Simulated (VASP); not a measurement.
# Cu2O (Cuprite) with PBE: from relaxation to properties, part 3 of 7

How well does PBE reproduce what experiment finds for Cu2O (Cuprite)? The cell is relaxed first, and properties follow on it. The start is a cell from a database of measured crystal structures.

VASP 6.6.1, plane waves and PAW; the level of theory is named at each step.

So far. Step 3 (Second relaxation): It ends with forces that vanish by symmetry and a pressure of -0.04 GPa. The volume moved by under 0.01 %: the run met its threshold at the first step. Step 4 (Single point with fields (PBE)): In this run the pressure is -0.04 GPa, small enough to go on. The relaxed cell has a = 4.308 Å (conventional setting).

### Step 5. Band structure (PBE)

Level of this step: PBE; plane waves and PAW (Cu, O) (VASP).

Levels along the symmetry lines show where the bands peak and cross; KPOINTS_OPT computes them in the converged potential.

The input, INCAR:

```
SYSTEM = Cu2O
PREC = Accurate
ENCUT = 520
EDIFF = 1E-06
NELM = 100
ISMEAR = 0
SIGMA = 0.05
LREAL = .FALSE.
ALGO = Normal
GGA = PE
NBANDS = 44
LASPH = .TRUE.
LORBIT = 11
LWAVE = .FALSE.
LCHARG = .FALSE.
KPAR = 4
```

The input, POSCAR:

```
Cu2O
1.0
    4.3078385414      0.0000000000      0.0000000000
    0.0000000000      4.3078385414      0.0000000000
    0.0000000000      0.0000000000      4.3078385414
Cu O
4 2
Direct
    0.2500000000      0.2500000000      0.2500000000
    0.2500000000      0.7500000000      0.7500000000
    0.7500000000      0.7500000000      0.2500000000
    0.7500000000      0.2500000000      0.7500000000
    0.0000000000      0.0000000000      0.0000000000
    0.5000000000      0.5000000000      0.5000000000
```

The input, KPOINTS:

```
Automatic mesh
0
Gamma
5 5 5
0 0 0
```

The input, KPOINTS_OPT:

```
Line mode
16
Line-mode
Reciprocal
  0.00000000   0.00000000   0.00000000 GAMMA
  0.00000000   0.50000000   0.00000000 X

  0.00000000   0.50000000   0.00000000 X
  0.50000000   0.50000000   0.00000000 M

  0.50000000   0.50000000   0.00000000 M
  0.00000000   0.00000000   0.00000000 GAMMA

  0.00000000   0.00000000   0.00000000 GAMMA
  0.50000000   0.50000000   0.50000000 R

  0.50000000   0.50000000   0.50000000 R
  0.00000000   0.50000000   0.00000000 X

  0.50000000   0.50000000   0.00000000 M
  0.50000000   0.50000000   0.50000000 R
```

Potentials, in the order of the species: Cu and O (PBE family, release 64).

Run with:

```console
$ mpirun -np 4 vasp_std
```

What it wrote:

```text
[... set-up lines as in an earlier step ...]
 entering main loop
       N       E                     dE             d eps       ncg     rms          rms(c)
DAV:   1     0.550343456256E+03    0.55034E+03   -0.23590E+04   888   0.195E+03
DAV:   2     0.655912081914E+02   -0.48475E+03   -0.44690E+03   880   0.406E+02
DAV:   3    -0.277368942782E+02   -0.93328E+02   -0.87032E+02   924   0.187E+02
DAV:   4    -0.332546270233E+02   -0.55177E+01   -0.54322E+01  1176   0.550E+01
DAV:   5    -0.333356320723E+02   -0.81005E-01   -0.80943E-01  1124   0.685E+00    0.183E+01
DAV:   6    -0.306388369464E+02    0.26968E+01   -0.37719E+01  1160   0.111E+02    0.126E+01
DAV:   7    -0.272806225037E+02    0.33582E+01   -0.11464E+01  1196   0.743E+01    0.284E+00
DAV:   8    -0.273122993603E+02   -0.31677E-01   -0.87666E-01  1088   0.488E+00    0.156E+00
DAV:   9    -0.272902927570E+02    0.22007E-01   -0.51575E-02  1072   0.263E+00    0.478E-01
DAV:  10    -0.272868500937E+02    0.34427E-02   -0.15836E-02  1212   0.160E+00    0.183E-01
DAV:  11    -0.272867499016E+02    0.10019E-03   -0.19987E-03  1308   0.476E-01    0.689E-02
DAV:  12    -0.272866892847E+02    0.60617E-04   -0.35247E-04  1144   0.180E-01    0.126E-02
DAV:  13    -0.272866902871E+02   -0.10024E-05   -0.36661E-05  1136   0.701E-02    0.397E-03
DAV:  14    -0.272866904658E+02   -0.17865E-06   -0.48186E-06   956   0.293E-02
   1 F= -.27286690E+02 E0= -.27286690E+02  d E =-.571075E-12
 Start KPOINTS_OPT (optional k-point list driver)
k-point batch [1-10\96]
       N       E                     dE             ncg
DAV:   1     0.587547461147E+04    0.27552E+04      888
DAV:   2     0.117444546543E+04   -0.47010E+04      880
DAV:   3     0.285757808197E+03   -0.88869E+03      980
DAV:   4     0.227867791589E+03   -0.57890E+02     1160
DAV:   5     0.227030045086E+03   -0.83775E+00     1072
DAV:   6     0.227009646171E+03   -0.20399E-01     1140
DAV:   7     0.227009108434E+03   -0.53774E-03     1100
DAV:   8     0.227009081665E+03   -0.26769E-04     1024
DAV:   9     0.227009080282E+03   -0.13834E-05      764
DAV:  10     0.227009080098E+03   -0.18391E-06      624
[...]
k-point batch [91-96\96]
       N       E                     dE             ncg
DAV:   1     0.111866408495E+05   -0.85604E+04      536
DAV:   2     0.838906538399E+04   -0.27976E+04      528
DAV:   3     0.787496165209E+04   -0.51410E+03      560
DAV:   4     0.784756209379E+04   -0.27400E+02      712
DAV:   5     0.784721189980E+04   -0.35019E+00      656
DAV:   6     0.784720395928E+04   -0.79405E-02      652
DAV:   7     0.784720363050E+04   -0.32878E-03      656
DAV:   8     0.784720361540E+04   -0.15102E-04      568
DAV:   9     0.784720361456E+04   -0.83784E-06      472
```

Run time: 22 s. Hardware: 4 MPI ranks of Intel Xeon 6975P-C (Granite Rapids), shared host; peak memory 0.8 GiB; 83 s of CPU time.

Parts of OUTCAR (step 5):

```text
   k-points           NKPTS =     10   k-points in BZ     NKDIM =     10   number of bands    NBANDS=     44

   NELECT =      56.0000    total number of electrons

 E-fermi :   4.6334

 k-point     1 :       0.0000    0.0000    0.0000
  band No.  band energies     occupation
    ...
     24       2.9069      2.00000
     25       2.9069      2.00000
     26       4.4045      2.00000
     27       4.4045      2.00000
     28       4.4045      2.00000
     29       4.8706      0.00000
     30       5.7692      0.00000
     31       5.7692      0.00000
     32      12.1529      0.00000
     33      12.1529      0.00000
    ...

  Total        0.0690933      0.0690933      0.0690933     -0.0000000     -0.0000000      0.0000000
  in kB        1.3847411      1.3847411      1.3847411     -0.0000000     -0.0000000      0.0000000
  external PRESSURE =       1.3847411 kB  Pullay stress =       0.0000000 kB

 POSITION                                       TOTAL-FORCE (eV/Angst)
 -----------------------------------------------------------------------------------
      1.07696      1.07696      1.07696         0.000000      0.000000     -0.000000
      1.07696      3.23088      3.23088         0.000000      0.000000      0.000000
      3.23088      3.23088      1.07696         0.000000      0.000000      0.000000
      3.23088      1.07696      3.23088        -0.000000      0.000000     -0.000000
      0.00000      0.00000      0.00000        -0.000000     -0.000000     -0.000000
      2.15392      2.15392      2.15392        -0.000000     -0.000000     -0.000000
 -----------------------------------------------------------------------------------
    total drift:                               -0.000000      0.000000      0.000000

  FREE ENERGIE OF THE ION-ELECTRON SYSTEM (eV)
  ---------------------------------------------------
  free  energy   TOTEN  =       -27.2866904658 eV

  energy  without entropy=      -27.2866904658  energy(sigma->0) =      -27.28669047

[... 8 parts as in an earlier step ...]

[... 8 further parts left out ...]
```

Numbers from this step:

| Property | Result |
| --- | --- |
| SCF cycles | 14 |
| bands | 44 |
| Fermi energy | 4.633 eV |
| pressure | 0.1385 GPa |
| least gap on mesh and path | 0.4657 eV |
| least direct gap on mesh and path | 0.4661 eV |

Electronic bands along the path, in eV, zero at the valence-band top; v1 is the highest filled band, c1 the lowest empty one:

| point | v4 | v3 | v2 | v1 | c1 | c2 | c3 | c4 |
| --- | --- | --- | --- | --- | --- | --- | --- | --- |
| Γ | -1.50 | 0.00 | 0.00 | 0.00 | 0.47 | 1.36 | 1.36 | 7.75 |
| 0.47 of the way | -1.50 | -1.18 | -0.12 | -0.12 | 0.93 | 2.14 | 2.53 | 7.15 |
| X | -1.14 | -1.14 | -0.37 | -0.37 | 2.19 | 2.19 | 4.25 | 4.25 |
| 0.53 of the way | -1.19 | -1.19 | -0.52 | -0.52 | 2.18 | 2.18 | 3.88 | 3.88 |
| M | -1.15 | -1.15 | -0.62 | -0.62 | 1.91 | 1.91 | 3.79 | 3.79 |
| 0.53 of the way | -1.45 | -1.13 | -0.52 | -0.23 | 1.30 | 2.54 | 3.05 | 5.63 |
| Γ | -1.50 | 0.00 | 0.00 | 0.00 | 0.47 | 1.36 | 1.36 | 7.75 |
| 0.47 of the way | -1.45 | -0.81 | -0.81 | -0.40 | 1.66 | 3.11 | 3.11 | 4.74 |
| R | -0.96 | -0.54 | -0.54 | -0.54 | 2.51 | 2.51 | 2.51 | 4.78 |
| 0.47 of the way | -1.16 | -1.01 | -0.70 | -0.55 | 2.29 | 2.92 | 3.06 | 4.48 |
| X | -1.14 | -1.14 | -0.37 | -0.37 | 2.19 | 2.19 | 4.25 | 4.25 |
| jump to M | -1.15 | -1.15 | -0.62 | -0.62 | 1.91 | 1.91 | 3.79 | 3.79 |
| 0.47 of the way | -0.93 | -0.93 | -0.81 | -0.57 | 1.77 | 3.31 | 3.37 | 3.37 |
| R | -0.96 | -0.54 | -0.54 | -0.54 | 2.51 | 2.51 | 2.51 | 4.78 |

Of the projections kept (Cu, O), the largest for each band there; the rest of the weight can lie on other orbitals:

| point | v4 | v3 | v2 | v1 | c1 | c2 | c3 | c4 |
| --- | --- | --- | --- | --- | --- | --- | --- | --- |
| Γ | Cu 1.00 | Cu 0.86 | Cu 0.86 | Cu 0.86 | Cu 0.88 | Cu 1.00 | Cu 1.00 | Cu 0.64 |
| X | Cu 0.84 | Cu 0.84 | Cu 0.87 | Cu 0.87 | Cu 0.64 | Cu 0.64 | Cu 1.00 | Cu 1.00 |
| M | Cu 0.84 | Cu 0.84 | Cu 0.87 | Cu 0.87 | Cu 0.88 | Cu 0.88 | Cu 0.51 | Cu 0.51 |
| Γ | Cu 1.00 | Cu 0.86 | Cu 0.86 | Cu 0.86 | Cu 0.88 | Cu 1.00 | Cu 1.00 | Cu 0.64 |
| R | Cu 0.98 | Cu 0.92 | Cu 0.92 | Cu 0.92 | Cu 0.55 | Cu 0.55 | Cu 0.55 | Cu 0.63 |
| X | Cu 0.84 | Cu 0.84 | Cu 0.87 | Cu 0.87 | Cu 0.64 | Cu 0.64 | Cu 1.00 | Cu 1.00 |

The path finds the gap of the mesh within 0.02 eV, so the mesh comes close to both band edges.

### Step 6. Density of states (PBE)

A density of states needs more k-points than a total energy; ISMEAR = -5 takes tetrahedra, and LORBIT projects the states on the PAW spheres. The mesh is finer than in the run before.

Changes to INCAR since step 5:

```diff
@@ -5,3 +5,3 @@
 NELM = 100
-ISMEAR = 0
+ISMEAR = -5
 SIGMA = 0.05
@@ -16 +16,2 @@
 KPAR = 4
+NEDOS = 2001
```

POSCAR is that of step 5.

The input, KPOINTS:

```
Automatic mesh
0
Gamma
8 8 8
0 0 0
```

Run with:

```console
$ mpirun -np 4 vasp_std
```

What it wrote:

```text
[... set-up lines as in an earlier step ...]
 entering main loop
       N       E                     dE             d eps       ncg     rms          rms(c)
DAV:   1     0.560745723023E+03    0.56075E+03   -0.23738E+04  3108   0.198E+03
DAV:   2     0.666992103468E+02   -0.49405E+03   -0.45405E+03  3096   0.411E+02
DAV:   3    -0.274359099923E+02   -0.94135E+02   -0.87460E+02  3260   0.189E+02
DAV:   4    -0.332719775930E+02   -0.58361E+01   -0.57525E+01  4220   0.564E+01
DAV:   5    -0.333407315426E+02   -0.68754E-01   -0.68704E-01  3900   0.688E+00    0.183E+01
DAV:   6    -0.306562888009E+02    0.26844E+01   -0.38161E+01  4052   0.111E+02    0.127E+01
DAV:   7    -0.272806721644E+02    0.33756E+01   -0.11500E+01  4160   0.747E+01    0.285E+00
DAV:   8    -0.273147803107E+02   -0.34108E-01   -0.90825E-01  3676   0.499E+00    0.156E+00
DAV:   9    -0.272929834943E+02    0.21797E-01   -0.53833E-02  3800   0.268E+00    0.495E-01
DAV:  10    -0.272892902062E+02    0.36933E-02   -0.16829E-02  4200   0.167E+00    0.189E-01
DAV:  11    -0.272891639791E+02    0.12623E-03   -0.20860E-03  4588   0.484E-01    0.680E-02
DAV:  12    -0.272891069013E+02    0.57078E-04   -0.35227E-04  4068   0.180E-01    0.131E-02
DAV:  13    -0.272891081569E+02   -0.12556E-05   -0.39600E-05  4184   0.782E-02    0.437E-03
DAV:  14    -0.272891082917E+02   -0.13483E-06   -0.54639E-06  3552   0.315E-02
   1 F= -.27289108E+02 E0= -.27289108E+02  d E =0.000000E+00
```

Wall time 19 s (4 MPI ranks); peak memory 0.89 GiB; 62 s of CPU time.

Parts of OUTCAR (step 6):

```text
   k-points           NKPTS =     35   k-points in BZ     NKDIM =     35   number of bands    NBANDS=     44

   NELECT =      56.0000    total number of electrons

 E-fermi :   4.4141

 k-point     1 :       0.0000    0.0000    0.0000
  band No.  band energies     occupation
    ...
     24       2.9056      2.00000
     25       2.9056      2.00000
     26       4.4025      2.00000
     27       4.4025      2.00000
     28       4.4025      2.00000
     29       4.8687      0.00000
     30       5.7691      0.00000
     31       5.7691      0.00000
     32      12.1519      0.00000
     33      12.1519      0.00000
    ...

  Total        0.0484179      0.0484179      0.0484179      0.0000000      0.0000000     -0.0000000
  in kB        0.9703716      0.9703716      0.9703716      0.0000000      0.0000000     -0.0000000
  external PRESSURE =       0.9703716 kB  Pullay stress =       0.0000000 kB

 POSITION                                       TOTAL-FORCE (eV/Angst)
 -----------------------------------------------------------------------------------
      1.07696      1.07696      1.07696        -0.000000      0.000000     -0.000000
      1.07696      3.23088      3.23088         0.000000     -0.000000      0.000000
      3.23088      3.23088      1.07696         0.000000      0.000000     -0.000000
      3.23088      1.07696      3.23088        -0.000000     -0.000000     -0.000000
      0.00000      0.00000      0.00000         0.000000     -0.000000     -0.000000
      2.15392      2.15392      2.15392         0.000000     -0.000000     -0.000000
 -----------------------------------------------------------------------------------
    total drift:                               -0.000000      0.000000      0.000000

  FREE ENERGIE OF THE ION-ELECTRON SYSTEM (eV)
  ---------------------------------------------------
  free  energy   TOTEN  =       -27.2891082917 eV

  energy  without entropy=      -27.2891082917  energy(sigma->0) =      -27.28910829

[... 7 parts as in an earlier step ...]

[... 9 further parts left out ...]
```

Numbers from this step:

```yaml
irreducible_k_points: 35
fermi_energy: 4.414 eV
pressure: 0.09704 GPa
```

The density of states has structure finer than the step of the table below, so its rows give means over 1 eV, whole bins alone (the curve runs from -12.0 to 7.33 eV). Peaks (eV: height): total -2.7: 13.5, -2.2: 35.7, -1.7: 38.9, -0.6: 14.0; Cu d -2.7: 11.4, -2.2: 32.7, -1.7: 37.3, -0.6: 10.2; O p -6.9: 5.74, -6.3: 2.38, -5.5: 6.88, -1.2: 1.44; Cu s -6.9: 1.46, -2.9: 0.386, -0.6: 1.21, 6.7: 0.417; Cu p -5.5: 1.48, -1.2: 0.303, 2.7: 0.569, 3.2: 0.579.

States under -12.0 eV and over 7.3 eV are left out. Table of density of states by energy, zero at the valence-band top; means over each step; values in states/eV/cell:

```
energy (eV)  total   Cu d     O p    Cu s     Cu p
         -8      0      0       0       0        0
         -7   4.58  0.981    2.02   0.483   0.0897
         -6   3.95  0.714    1.91   0.172    0.275
         -5   3.41  0.472    1.80  0.0161    0.363
         -4  0.652  0.319  0.0428  0.0753   0.0125
         -3   5.79   4.46  0.0521   0.229   0.0720
         -2   24.1   22.4   0.218  0.0782    0.118
         -1   7.45   5.94   0.653   0.298    0.117
          0   1.88   1.35   0.221   0.157   0.0120
          1  0.403  0.209  0.0411  0.0329  0.00740
          2   2.29  0.649   0.289   0.188    0.237
          3   2.73  0.525   0.488  0.0671    0.464
          4   1.62  0.281   0.259  0.0969    0.255
          5   1.54  0.239   0.171   0.226    0.198
          6   1.79  0.195   0.113   0.327    0.263
```

The gap on this mesh is 0.47 eV. In the top eV of the valence band the largest shares in the PAW spheres are Cu d 73 %, O p 10 % and Cu s 8 %. The rest lies in smaller channels or between the spheres.

(Part 3 of 7 ends here.)

[Lines on the potential files, build, host, timing and source positions are cut from VASP's logs without a mark.]

[Logs are printed without paths, hosts, clocks, repeated set-up lines and the standing remarks that a program may print on its own settings, such as how far it seeks lower states.]

[Hosts, paths, dates, database ids (printed as entryN), source tags and the programs' standing remarks are cut or masked in the printed files.]

[A measured line is paired with the nearest computed mode of its activity, which favours agreement.]

[In band tables of VASP the shares of atoms and orbitals are scaled to a sum of 1 inside the atoms' spheres.]
